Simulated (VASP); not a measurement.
# Pt3Pb (Pm-3m) in VASP: notebook

Runs on Pt3Pb. Level: r2SCAN. Tasks: single point.

Everything below comes from runs of VASP 6.6.1. Logs are shortened: lines on timing, memory, paths and dates and some standing lists are left out, and cuts for length are marked.

## (1) The cell of the first run

The structure is cubic, space group Pm-3m (No. 221). The conventional cell has a = 4.134 Å, b = 4.134 Å, c = 4.134 Å, α = 90.00°, β = 90.00°, γ = 90.00°. Pt (site symmetry 4/mmm) has 8 Pt at 2.92 Å and 4 Pb at 2.92 Å within 3.9 Å. Pb (site symmetry m-3m) has 12 Pt at 2.92 Å within 3.9 Å.

## (2) Single point, r2SCAN (equal strain along all axes, cell held: +1.0 %)

The input, POSCAR:

```
Pt3Pb
1.0
    4.1342783103      0.0000000000      0.0000000000
    0.0000000000      4.1342783103      0.0000000000
    0.0000000000      0.0000000000      4.1342783103
Pt Pb
3 1
Direct
    0.0000000000      0.5000000000      0.5000000000
    0.5000000000      0.0000000000      0.5000000000
    0.5000000000      0.5000000000      0.0000000000
    0.0000000000      0.0000000000      0.0000000000
```

The input, INCAR.step1:

```
PREC     = Accurate       # precision mode
ENCUT    = 520            # plane-wave cutoff, eV
ISMEAR   = 0              # smearing method
SIGMA    = 0.1            # smearing width, eV
LREAL    = False          # projectors in reciprocal space
LASPH    = True           # aspherical terms in the spheres
NELM     = 100            # most SCF steps
NBANDS   = 30             # bands
GGA      = PE             # functional
ALGO     = Normal         # electronic algorithm
EDIFF    = 1E-4           # SCF threshold, eV
LWAVE    = True           # write WAVECAR
LCHARG   = False          # write CHGCAR
```

The input, INCAR.step2:

```
PREC     = Accurate       # precision mode
ENCUT    = 520            # plane-wave cutoff, eV
EDIFF    = 1E-6           # SCF threshold, eV
ISMEAR   = 0              # smearing method
SIGMA    = 0.1            # smearing width, eV
LREAL    = False          # projectors in reciprocal space
LASPH    = True           # aspherical terms in the spheres
NELM     = 100            # most SCF steps
ALGO     = Normal         # electronic algorithm
ISIF     = 2              # what is computed and relaxed
LWAVE    = False          # write WAVECAR
LCHARG   = True           # write CHGCAR
METAGGA  = R2SCAN         # meta-GGA
LMIXTAU  = True         
LELF     = True           # ELF
LVHAR    = True         
NBANDS   = 30             # bands
ISTART   = 1
```

The input, KPOINTS:

```
regular mesh
0
Gamma
  12 12 12
```

Potentials or basis: VASP PAW PBE potentials, release 64 (Pt, Pb_d).

Run with:

```sh
$ cat potpaw_PBE.64/Pt/POTCAR potpaw_PBE.64/Pb_d/POTCAR > POTCAR
$ cp INCAR.step1 INCAR
$ mpirun -np 1 vasp_std > vasp.out
$ cp INCAR.step2 INCAR
$ mpirun -np 1 vasp_std > vasp.out
```

OUTCAR:

```text
PREC = Accurate
   ENCUT = 520
   EDIFF = 1E-6
   ISMEAR = 0
   LREAL = False
   LASPH = True
   NELM = 100
   ISIF = 2
   METAGGA = R2SCAN
   ISTART = 1

 ion  position               nearest neighbor table
   1  0.000  0.500  0.500-   2 2.92   3 2.92   4 2.92   3 2.92   4 2.92   2 2.92   4 2.92   4 2.92
                             2 2.92   3 2.92   3 2.92   2 2.92
   2  0.500  0.000  0.500-   1 2.92   3 2.92   4 2.92   3 2.92   4 2.92   1 2.92   3 2.92   3 2.92
                             1 2.92   4 2.92   4 2.92   1 2.92
   3  0.500  0.500  0.000-   1 2.92   2 2.92   4 2.92   1 2.92   2 2.92   2 2.92   4 2.92   2 2.92
                             1 2.92   4 2.92   1 2.92   4 2.92
   4  0.000  0.000  0.000-   1 2.92   2 2.92   3 2.92   1 2.92   2 2.92   1 2.92   3 2.92   1 2.92
                             2 2.92   3 2.92   2 2.92   3 2.92

  LATTYP: Found a simple cubic cell.
 ALAT       =     4.1342783103

  Lattice vectors:

 A1 = (   4.1342783103,   0.0000000000,   0.0000000000)
 A2 = (   0.0000000000,   4.1342783103,   0.0000000000)
 A3 = (   0.0000000000,   0.0000000000,   4.1342783103)

Analysis of symmetry for initial positions (statically):
=====================================================================
 Subroutine PRICEL returns:
 Original cell was already a primitive cell.

 Routine SETGRP: Setting up the symmetry group for a
 simple cubic supercell.

 Subroutine GETGRP returns: Found 48 space group operations
 (whereof 48 operations were pure point group operations)
 out of a pool of 48 trial point group operations.

The static configuration has the point symmetry O_h .

Analysis of symmetry for dynamics (positions and initial velocities):
=====================================================================
 Subroutine PRICEL returns:
 Original cell was already a primitive cell.

 Routine SETGRP: Setting up the symmetry group for a
 simple cubic supercell.

 Subroutine GETGRP returns: Found 48 space group operations
 (whereof 48 operations were pure point group operations)
 out of a pool of 48 trial point group operations.

The dynamic configuration has the point symmetry O_h .

 Subroutine INISYM returns: Found 48 space group operations
 (whereof 48 operations are pure point group operations),
 and found     1 'primitive' translations

----------------------------------------------------------------------------------------
[... 96 lines left out ...]
   NELM   =    100;   NELMIN=  2; NELMDL=  0     # of ELM steps
   EDIFF  = 0.1E-05   stopping-criterion for ELM
   LREAL  =      F    real-space projection
   EDIFFG = 0.1E-04   stopping-criterion for IOM
   NSW    =      0    number of steps for IOM
   IBRION =     -1    ionic relax: 0-MD 1-quasi-New 2-CG
   NFREE  =      0    steps in history (QN), initial steepest desc. (CG)
   ISIF   =      2    stress and relaxation
   ISYM   =      2    0-nonsym 1-usesym 2-fastsym
   POTIM  = 0.5000    time-step for ionic-motion
   TEBEG  =    0.0;   TEEND  =   0.0 temperature during run
   PSTRESS=    0.0 pullay stress
   NELECT =      44.0000    total number of electrons
   NUPDOWN=      -1.0000    fix difference up-down
   EMIN   =  10.00;   EMAX   =-10.00  energy-range for DOS
   EFERMI =   0.00;   METHOD = LEGACY
   ISMEAR =     0;   SIGMA  =   0.10  broadening in eV -4-tet -1-fermi 0-gaus
   EFERMI_NEDOS =   21; number of points for ismear=-14 and -15
   IALGO  =     38    algorithm
   IMIX   =      4    mixing-type and parameters
     AMIX     =   0.40;   BMIX     =  1.00
     AMIX_MAG =   1.60;   BMIX_MAG =  1.00
  volume/ion in A,a.u.               =      17.67       119.22
  Fermi-wavevector in a.u.,A,eV,Ry     =   1.397953  2.641749 26.589506  1.954274
  Thomas-Fermi vector in A             =   2.521159
   LORBIT       =      0    0 simple, 1 ext, 2 COOP (PROOUT), +10 PAW based schemes
   METAGGA = R2SCAN    functional components
   LHFCALC =     F    Hartree Fock is set to
   AEXX    =    0.0000 exact exchange contribution
   IVDW    =     0    specifies the selected vdW correction
   LEPSILON=     F    determine dielectric tensor
   LRPA    =     F    only Hartree local field effects (RPA)
 non-spin polarized calculation
 Gauss-broadening in eV      SIGMA  =   0.10
  energy-cutoff  :      520.00
  volume of cell :       70.66
 maximum number of plane-waves:      1935
 NGX is ok and might be reduce to    32
   NGX = 15   NGY = 15   NGZ = 15

 number of electron      43.9999989 magnetization

 Free energy of the ion-electron system (eV)
  ---------------------------------------------------
  ext. energy  EPLUGINS =         0.00000000
  ---------------------------------------------------
  free energy    TOTEN  =      -211.20663341 eV

  energy without entropy =     -211.20106263  energy(sigma->0) =     -211.20384802

 E-fermi :  10.2033     XC(G=0): -13.6764

 val. band max:       10.1959376590   @ k =   0.0833   0.0833   0.0000
 cond. band min:      10.2214684009   @ k =   0.5000   0.5000   0.3333
 fundamental gap:      0.0255307419
 Fermi energy:        10.2033338030

 k-point     1 :       0.0000    0.0000    0.0000
  band No.  band energies     occupation
      1      -7.6575      2.00000
      2      -7.6575      2.00000
      3      -7.6172      2.00000
      4      -7.6172      2.00000
      5      -7.6172      2.00000
      6      -2.0043      2.00000
[... 781 lines left out ...]
     29      18.5232      0.00000
     30      20.0519      0.00000

 [... further k-points ...]

------------------------ aborting loop because EDIFF is reached ----------------------------------------

  FORCE on cell =-STRESS in cart. coord.  units (eV):
  Direction    XX          YY          ZZ          XY          YZ          ZX
  --------------------------------------------------------------------------------------
  -------------------------------------------------------------------------------------
  Total       -2.1017852     -2.1017852     -2.1017852      0.0000000     -0.0000000      0.0000000
  in kB      -47.6540477    -47.6540477    -47.6540477      0.0000000     -0.0000000      0.0000000
  external PRESSURE =     -47.6540477 kB  Pullay stress =       0.0000000 kB

 VOLUME and BASIS-vectors are now :
 -----------------------------------------------------------------------------
  energy-cutoff  :      520.00
  volume of cell :       70.66
      direct lattice vectors                 reciprocal lattice vectors
     4.134278310  0.000000000  0.000000000     0.241880184  0.000000000  0.000000000
     0.000000000  4.134278310  0.000000000     0.000000000  0.241880184  0.000000000
     0.000000000  0.000000000  4.134278310     0.000000000  0.000000000  0.241880184

 POSITION                                       TOTAL-FORCE (eV/Angst)
 -----------------------------------------------------------------------------------
      0.00000      2.06714      2.06714         0.000000      0.000000      0.000000
      2.06714      0.00000      2.06714         0.000000      0.000000      0.000000
      2.06714      2.06714      0.00000         0.000000      0.000000      0.000000
      0.00000      0.00000      0.00000         0.000000      0.000000      0.000000
 -----------------------------------------------------------------------------------
    total drift:                                0.000000     -0.000000     -0.000000

  FREE ENERGIE OF THE ION-ELECTRON SYSTEM (eV)
  ---------------------------------------------------
  free  energy   TOTEN  =      -211.2066334068 eV

  energy  without entropy=     -211.2010626283  energy(sigma->0) =     -211.20384802
```

OUTCAR.step1:

```text
PREC = Accurate
   ENCUT = 520
   ISMEAR = 0
   LREAL = False
   LASPH = True
[... 1024 lines left out ...]
      0.00000      2.06714      2.06714         0.000000      0.000000      0.000000
      2.06714      0.00000      2.06714         0.000000      0.000000      0.000000
      2.06714      2.06714      0.00000         0.000000      0.000000      0.000000
      0.00000      0.00000      0.00000         0.000000      0.000000      0.000000
 -----------------------------------------------------------------------------------
    total drift:                                0.000000     -0.000000     -0.000000

  FREE ENERGIE OF THE ION-ELECTRON SYSTEM (eV)
  ---------------------------------------------------
  free  energy   TOTEN  =       -22.1417580487 eV

  energy  without entropy=      -22.1357230275  energy(sigma->0) =      -22.13874054
```

Run time: 8.8 min. Hardware: 1 thread of Intel Xeon 8259CL, shared host; peak memory 0.3 GiB.

Results:

```yaml
Free_energy: -211.2066 eV
Pressure: -4.8 GPa
Band_gap_on_the_k_mesh: zero (bands 22 and 23 overlap by 0.43 eV)
```

Caveat: the cell differs from its parent crystal (equal strain along all axes, cell held: +1.0 %); the cell stands under tension; the PAW data sets were made with another functional, which shifts forces and pressure a little; spin-orbit coupling is left out, which moves the levels of the heavy elements.

## (3) Single point, r2SCAN (equal strain along all axes, cell held: +2.0 %)

The input, POSCAR:

```
Pt3Pb
1.0
    4.1752117590      0.0000000000      0.0000000000
    0.0000000000      4.1752117590      0.0000000000
    0.0000000000      0.0000000000      4.1752117590
Pt Pb
3 1
Direct
    0.0000000000      0.5000000000      0.5000000000
    0.5000000000      0.0000000000      0.5000000000
    0.5000000000      0.5000000000      0.0000000000
    0.0000000000      0.0000000000      0.0000000000
```

The input, INCAR.step1:

```
SYSTEM = Pt3Pb
ALGO = Normal ; EDIFF = 1E-4
ENCUT = 520 ; GGA = PE
ISMEAR = 0 ; LASPH = .True.
LCHARG = .False. ; LREAL = .False.
LWAVE = .True. ; NBANDS = 30
NELM = 80 ; PREC = Accurate
SIGMA = 0.1
```

The input, INCAR.step2:

```
SYSTEM = Pt3Pb
ALGO = Normal ; EDIFF = 1E-6
ENCUT = 520 ; ISIF = 2
ISMEAR = 0 ; ISTART = 1
LASPH = .True. ; LCHARG = .False.
LMIXTAU = .True. ; LREAL = .False.
LWAVE = .False. ; METAGGA = R2SCAN
NBANDS = 30 ; NELM = 80
PREC = Accurate ; SIGMA = 0.1
```

The input, KPOINTS:

```
k-points
0
Gamma
  12 12 12
  0 0 0
```

Potentials or basis: VASP PAW PBE potentials, release 64 (Pt, Pb_d).

Run with:

```sh
$ cat potpaw_PBE.64/Pt/POTCAR potpaw_PBE.64/Pb_d/POTCAR > POTCAR
$ cp INCAR.step1 INCAR
$ mpirun -np 1 vasp_std > vasp.out
$ cp INCAR.step2 INCAR
$ mpirun -np 1 vasp_std > vasp.out
```

OUTCAR:

```text
SYSTEM = Pt3Pb
   EDIFF = 1E-6
   ENCUT = 520
   ISIF = 2
   ISMEAR = 0
   ISTART = 1
   LASPH = .True.
   LREAL = .False.
   METAGGA = R2SCAN
   NELM = 80
   PREC = Accurate

 ion  position               nearest neighbor table
   1  0.000  0.500  0.500-   2 2.95   3 2.95   4 2.95   3 2.95   4 2.95   2 2.95   4 2.95   4 2.95
                             2 2.95   3 2.95   3 2.95   2 2.95
   2  0.500  0.000  0.500-   1 2.95   3 2.95   4 2.95   3 2.95   4 2.95   1 2.95   3 2.95   3 2.95
                             1 2.95   4 2.95   4 2.95   1 2.95
   3  0.500  0.500  0.000-   1 2.95   2 2.95   4 2.95   1 2.95   2 2.95   2 2.95   4 2.95   2 2.95
                             1 2.95   4 2.95   1 2.95   4 2.95
   4  0.000  0.000  0.000-   1 2.95   2 2.95   3 2.95   1 2.95   2 2.95   1 2.95   3 2.95   1 2.95
                             2 2.95   3 2.95   2 2.95   3 2.95

  LATTYP: Found a simple cubic cell.
 ALAT       =     4.1752117590

  Lattice vectors:

 A1 = (   4.1752117590,   0.0000000000,   0.0000000000)
 A2 = (   0.0000000000,   4.1752117590,   0.0000000000)
 A3 = (   0.0000000000,   0.0000000000,   4.1752117590)

Analysis of symmetry for initial positions (statically):
[... 178 lines left out ...]
 E-fermi :   9.6971     XC(G=0): -13.4746

 val. band max:        9.6875618562   @ k =   0.0833   0.0833   0.0000
 cond. band min:       9.7073562789   @ k =   0.5000   0.5000   0.4167
 fundamental gap:      0.0197944226
 Fermi energy:         9.6971419339

 k-point     1 :       0.0000    0.0000    0.0000
  band No.  band energies     occupation
      1      -8.0602      2.00000
      2      -8.0602      2.00000
      3      -8.0243      2.00000
      4      -8.0243      2.00000
      5      -8.0243      2.00000
      6      -2.1972      2.00000
[... 781 lines left out ...]
     29      17.8482      0.00000
     30      19.3576      0.00000

 [... further k-points ...]

------------------------ aborting loop because EDIFF is reached ----------------------------------------

  FORCE on cell =-STRESS in cart. coord.  units (eV):
  Direction    XX          YY          ZZ          XY          YZ          ZX
  --------------------------------------------------------------------------------------
  -------------------------------------------------------------------------------------
  Total       -4.1878636     -4.1878636     -4.1878636      0.0000000      0.0000000     -0.0000000
  in kB      -92.1865567    -92.1865567    -92.1865567      0.0000000      0.0000000     -0.0000000
  external PRESSURE =     -92.1865567 kB  Pullay stress =       0.0000000 kB

 VOLUME and BASIS-vectors are now :
 -----------------------------------------------------------------------------
  energy-cutoff  :      520.00
  volume of cell :       72.78
      direct lattice vectors                 reciprocal lattice vectors
     4.175211759  0.000000000  0.000000000     0.239508810  0.000000000  0.000000000
     0.000000000  4.175211759  0.000000000     0.000000000  0.239508810  0.000000000
     0.000000000  0.000000000  4.175211759     0.000000000  0.000000000  0.239508810

 POSITION                                       TOTAL-FORCE (eV/Angst)
 -----------------------------------------------------------------------------------
      0.00000      2.08761      2.08761         0.000000      0.000000      0.000000
      2.08761      0.00000      2.08761         0.000000      0.000000      0.000000
      2.08761      2.08761      0.00000         0.000000      0.000000      0.000000
      0.00000      0.00000      0.00000         0.000000      0.000000      0.000000
 -----------------------------------------------------------------------------------
    total drift:                                0.000000     -0.000000     -0.000000

  FREE ENERGIE OF THE ION-ELECTRON SYSTEM (eV)
  ---------------------------------------------------
  free  energy   TOTEN  =      -211.1140193703 eV

  energy  without entropy=     -211.1082376852  energy(sigma->0) =     -211.11112853
```

OUTCAR.step1:

```text
SYSTEM = Pt3Pb
   EDIFF = 1E-4
   ENCUT = 520
   GGA = PE
   ISMEAR = 0
[... 1025 lines left out ...]
      0.00000      2.08761      2.08761         0.000000      0.000000      0.000000
      2.08761      0.00000      2.08761         0.000000      0.000000      0.000000
      2.08761      2.08761      0.00000         0.000000      0.000000      0.000000
      0.00000      0.00000      0.00000         0.000000      0.000000      0.000000
 -----------------------------------------------------------------------------------
    total drift:                                0.000000     -0.000000     -0.000000

  FREE ENERGIE OF THE ION-ELECTRON SYSTEM (eV)
  ---------------------------------------------------
  free  energy   TOTEN  =       -22.1032004238 eV

  energy  without entropy=      -22.0970147025  energy(sigma->0) =      -22.10010756
```

It took 7.2 min on 1 thread of Intel Xeon 8259CL, shared host; peak memory 0.3 GiB.

Results:

```
Free energy            : -211.1140 eV
Pressure               : -9.2 GPa
Band gap on the k mesh : zero (bands 22 and 23 overlap by 0.40 eV)
```

Caveat: the cell differs from its parent crystal (equal strain along all axes, cell held: +2.0 %); the cell stands under tension; the PAW data sets were made with another functional, which shifts forces and pressure a little; spin-orbit coupling is left out, which moves the levels of the heavy elements.

## (4) Single point, r2SCAN (equal strain along all axes, cell held: +3.0 %)

The input, POSCAR:

```
Pt3Pb
1.0
    4.2161452076      0.0000000000      0.0000000000
    0.0000000000      4.2161452076      0.0000000000
    0.0000000000      0.0000000000      4.2161452076
Pt Pb
3 1
Direct
    0.0000000000      0.5000000000      0.5000000000
    0.5000000000      0.0000000000      0.5000000000
    0.5000000000      0.5000000000      0.0000000000
    0.0000000000      0.0000000000      0.0000000000
```

The input, INCAR.step1:

```
PREC = Accurate ; ENCUT = 520
ISMEAR = 0 ; SIGMA = 0.1
LREAL = F ; LASPH = T
NELM = 60 ; NBANDS = 30
GGA = PE ; ALGO = Normal
EDIFF = 1E-4 ; LWAVE = T
LCHARG = F
```

The input, INCAR.step2:

```
PREC = Accurate ; ENCUT = 520
EDIFF = 1E-6 ; ISMEAR = 0
SIGMA = 0.1 ; LREAL = F
LASPH = T ; NELM = 60
ALGO = Normal ; ISIF = 2
LWAVE = F ; LCHARG = T
METAGGA = R2SCAN ; LMIXTAU = T
LELF = T ; LVHAR = T
NBANDS = 30 ; ISTART = 1
```

The input, KPOINTS:

```
Automatic mesh
0
Gamma
  12 12 12
```

Run with:

```sh
$ cat potpaw_PBE.64/Pt/POTCAR potpaw_PBE.64/Pb_d/POTCAR > POTCAR
$ cp INCAR.step1 INCAR
$ mpirun -np 1 vasp_std > vasp.out
$ cp INCAR.step2 INCAR
$ mpirun -np 1 vasp_std > vasp.out
```

Run time: 8.3 min. Hardware: 1 thread of Intel Xeon 8259CL, shared host; peak memory 0.3 GiB.

Results (log left out):

* Free energy: -210.9650 eV
* Pressure: -12.9 GPa
* Band gap on the k mesh: zero (bands 22 and 23 overlap by 0.38 eV)

Levels at points of the mesh, in eV from the Fermi level:
```tsv
k point	band 19	band 20	band 21	band 22	band 23	band 24	band 25	band 26
(0.00, 0.00, 0.00)	-0.55	-0.55	-0.43	0.06	0.06	0.06	0.97	5.65
(0.50, 0.00, 0.00)	-2.03	-1.98	-1.03	0.06	0.90	4.01	4.01	5.25
(0.50, 0.50, 0.00)	-2.01	-1.78	-1.55	-1.41	0.78	0.78	4.85	6.55
(0.50, 0.50, 0.50)	-1.71	-1.71	-0.35	-0.32	-0.32	-0.32	-0.07	3.20
```

Caveat: the cell differs from its parent crystal (equal strain along all axes, cell held: +3.0 %); the cell stands under tension; the PAW data sets were made with another functional, which shifts forces and pressure a little; spin-orbit coupling is left out, which moves the levels of the heavy elements.

## (5) Summary

| cell | gap on the mesh (eV) | pressure (GPa) |
| --- | --- | --- |
| a = 4.134 Å, 4 atoms | none | -4.8 |
| a = 4.175 Å, 4 atoms | none | -9.2 |
| a = 4.216 Å, 4 atoms | none | -12.9 |

Alike in all rows: task single point; level r2SCAN; potentials or basis VASP PAW PBE potentials, release 64 (Pt, Pb_d); no spin polarisation; k mesh 12 × 12 × 12; cutoff (eV) 520; smearing gaussian 0.1 eV.

Caveats: the cell stands under tension; the PAW data sets were made with another functional, which shifts forces and pressure a little; spin-orbit coupling is left out, which moves the levels of the heavy elements.

Absolute energies hang on the potentials; compare differences alone.

The gap in the log of VASP goes by the Fermi energy; the results here count the filled bands.